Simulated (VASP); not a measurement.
# NaHg2 (P1) in VASP: a series of runs, part 2 of 2

VASP 6.6.1. The steps go on from the part before.

**3. Single point, PBEsol**

Contents of INCAR:

```
SYSTEM = NaHg2
ALGO = Normal
EDIFF = 1E-6
ENCUT = 520
GGA = PS
ISIF = 2
ISMEAR = -1
LASPH = .TRUE.
LCHARG = .FALSE.
LREAL = .FALSE.
LWAVE = .FALSE.
NBANDS = 22
NELM = 80
PREC = Accurate
SIGMA = 0.08
```

Contents of KPOINTS:

```
k-points
0
G
  5 5 6
  0 0 0
```

Contents of POSCAR:

```
NaHg2
1.0
    5.0290000000      0.0000000000      0.0000000000
   -2.5145000000      4.3552417556      0.0000000000
    0.0000000000      0.0000000000      3.2304000000
Na Hg
1 2
Direct
    0.0269730538     -0.0165653261     -0.0304169762
    0.3302385261      0.6643541650      0.5323501734
    0.6666700542      0.3375445228      0.4711360822
```

Potentials or basis: VASP PAW PBE potentials, release 64 (Na_pv, Hg).

The run is started by

```
$ cat potpaw_PBE.64/Na_pv/POTCAR potpaw_PBE.64/Hg/POTCAR > POTCAR
$ mpirun -np 1 vasp_std > vasp.out
```

OUTCAR:

```text
SYSTEM = NaHg2
   EDIFF = 1E-6
   ENCUT = 520
   GGA = PS
   ISIF = 2
   ISMEAR = -1
   LASPH = .TRUE.
   LREAL = .FALSE.
   NELM = 80
   PREC = Accurate

 ion  position               nearest neighbor table
   1  0.027  0.983  0.970-   2 3.06   3 3.22   3 3.23   3 3.25   3 3.25   2 3.26   2 3.29
   2  0.330  0.664  0.532-   3 2.90   3 2.90   3 2.94   1 3.06   1 3.26   1 3.29
   3  0.667  0.338  0.471-   2 2.90   2 2.90   2 2.94   1 3.22   1 3.23   1 3.25   1 3.25

  LATTYP: Found a hexagonal cell.
 ALAT       =     5.0290000000
 C/A-ratio  =     0.6423543448

  Lattice vectors:

 A1 = (   5.0290000000,   0.0000000000,   0.0000000000)
 A2 = (  -2.5145000000,   4.3552417556,   0.0000000000)
 A3 = (   0.0000000000,   0.0000000000,   3.2304000000)

Analysis of symmetry for initial positions (statically):
=====================================================================
 Subroutine PRICEL returns:
 Original cell was already a primitive cell.

 Routine SETGRP: Setting up the symmetry group for a
 hexagonal supercell.
[... 158 lines left out ...]

 number of electron      31.0000005 magnetization

 Free energy of the ion-electron system (eV)
  ---------------------------------------------------
  ext. energy  EPLUGINS =         0.00000000
  ---------------------------------------------------
  free energy    TOTEN  =        -3.33989804 eV

  energy without entropy =       -3.32539560  energy(sigma->0) =       -3.33264682

 E-fermi :   2.3624     XC(G=0):  -9.9404

 val. band max:        2.3418073334   @ k =   0.4000   0.0000   0.1667
 cond. band min:       2.4528667741   @ k =   0.0000   0.0000   0.1667
 fundamental gap:      0.1110594407
 Fermi energy:         2.3623592200

 k-point     1 :       0.0000    0.0000    0.0000
  band No.  band energies     occupation
      1     -21.9408      2.00000
      2     -21.9387      2.00000
      3     -21.9350      2.00000
      4      -6.0064      2.00000
      5      -5.5473      2.00000
      6      -5.0662      2.00000
[... 589 lines left out ...]
     21      10.1242      0.00000
     22      12.0972      0.00000

 [... further k-points ...]
[... 5 lines left out ...]
  --------------------------------------------------------------------------------------
  -------------------------------------------------------------------------------------
  Total        0.3326725      0.1113583     -0.4616041     -0.0421718      0.0522736     -0.0844271
  in kB        7.5331605      2.5216403    -10.4527372     -0.9549541      1.1837027     -1.9117999
  external PRESSURE =      -0.1326454 kB  Pullay stress =       0.0000000 kB

 VOLUME and BASIS-vectors are now :
 -----------------------------------------------------------------------------
  energy-cutoff  :      520.00
  volume of cell :       70.75
      direct lattice vectors                 reciprocal lattice vectors
     5.029000000  0.000000000  0.000000000     0.198846689  0.114804190  0.000000000
    -2.514500000  4.355241756  0.000000000     0.000000000  0.229608379  0.000000000
     0.000000000  0.000000000  3.230400000     0.000000000  0.000000000  0.309559188

 POSITION                                       TOTAL-FORCE (eV/Angst)
 -----------------------------------------------------------------------------------
     -2.33720      4.28310      3.13214        -0.268379      0.117168      0.102216
     -0.00975      2.89342      1.71970         0.160536      0.016485     -0.119318
      2.50393      1.47009      1.52196         0.107843     -0.133653      0.017102
 -----------------------------------------------------------------------------------
    total drift:                                0.000211     -0.000277     -0.000151

  FREE ENERGIE OF THE ION-ELECTRON SYSTEM (eV)
  ---------------------------------------------------
  free  energy   TOTEN  =        -3.3398980376 eV

  energy  without entropy=       -3.3253955975  energy(sigma->0) =       -3.33264682
```

Wall time 27 s (1 thread of Intel Xeon 6975P-C (Granite Rapids), shared host); peak memory 0.25 GiB.

Results:

- Free energy: -3.3399 eV
- Pressure: 0.0 GPa
- Largest force: 0.310 eV/Å
- Band gap on the k mesh: zero (an odd number of electrons rules out a gap without spin polarisation)

Forces in eV/Å, atoms in the order of the input:
```
Na  -0.268  0.117  0.102
Hg   0.161  0.016 -0.119
Hg   0.108 -0.134  0.017
```

Caveat: the PAW data sets were made with another functional, which shifts forces and pressure a little; spin-orbit coupling is left out, which moves the levels of the heavy elements.

**4. Single point, PBEsol**

Contents of INCAR:

```
SYSTEM = NaHg2
PREC = Accurate ; ENCUT = 520
EDIFF = 1E-7 ; ISMEAR = -1
SIGMA = 0.08 ; LREAL = .False.
LASPH = .True. ; NELM = 100
ALGO = Normal ; ISIF = 2
LWAVE = .False. ; LCHARG = .False.
GGA = PS ; NBANDS = 22
```

Contents of KPOINTS:

```
Automatic mesh
0
Gamma
  5 5 6
  0 0 0
```

Contents of POSCAR:

```
NaHg2
1.0
    5.0290000000      0.0000000000      0.0000000000
   -2.5145000000      4.3552417556      0.0000000000
    0.0000000000      0.0000000000      3.2304000000
Na Hg
1 2
Direct
    0.0357751404     -0.0217119979     -0.0419353640
    0.3291375297      0.6632442381      0.5480086057
    0.6667623437      0.3392443136      0.4567976102
```

The run is started by

```
$ cat potpaw_PBE.64/Na_pv/POTCAR potpaw_PBE.64/Hg/POTCAR > POTCAR
$ mpirun -np 1 vasp_std > vasp.out
```

It took 34 s on 1 thread of Intel Xeon 6975P-C (Granite Rapids), shared host; peak memory 0.25 GiB.

It converged, with:

| Quantity | Value |
| --- | --- |
| Free energy | -3.3028 eV |
| Pressure | 0.3 GPa |
| Largest force | 0.438 eV/Å |
| Band gap on the k mesh | zero (an odd number of electrons rules out a gap without spin polarisation) |

Forces on the atoms (eV/Å):
```
Na  -0.376  0.168  0.151
Hg   0.238  0.006 -0.180
Hg   0.138 -0.174  0.029
```

Stress tensor (GPa, compression positive):
```
 1.19 -0.21 -0.37
-0.21  0.44  0.24
-0.37  0.24 -0.76
```

Levels at points of the mesh, in eV from the Fermi level:
| k point | band 12 | band 13 | band 14 | band 15 | band 16 | band 17 | band 18 | band 19 | band 20 | band 21 |
| --- | --- | --- | --- | --- | --- | --- | --- | --- | --- | --- |
| (0.00, 0.00, 0.00) | -6.83 | -6.43 | -6.40 | -0.22 | 1.12 | 1.23 | 3.64 | 3.77 | 4.07 | 7.74 |
| (0.00, 0.00, 0.50) | -6.73 | -5.96 | -3.97 | -2.33 | 2.87 | 3.93 | 3.99 | 4.06 | 6.21 | 6.22 |

Caveat: the PAW data sets were made with another functional, which shifts forces and pressure a little; spin-orbit coupling is left out, which moves the levels of the heavy elements.

**5. Overview**

```tsv
cell	gap on the mesh (eV)	pressure (GPa)	largest force (eV/Å)
as given, atomic positions A	none	-0.2	0.16
as given, atomic positions B	none	0.0	0.31
as given, atomic positions C	none	0.3	0.44
```

Alike in all rows: task single point; level PBEsol; potentials or basis VASP PAW PBE potentials, release 64 (Na_pv, Hg); no spin polarisation; k mesh 5 × 5 × 6; cutoff (eV) 520; smearing fermi-dirac 0.08 eV.

Caveats: the PAW data sets were made with another functional, which shifts forces and pressure a little; spin-orbit coupling is left out, which moves the levels of the heavy elements.

Total energies depend on the potentials used, so only differences within one code and one set of settings carry meaning.

The gap in the log of VASP goes by the Fermi energy; the results here count the filled bands.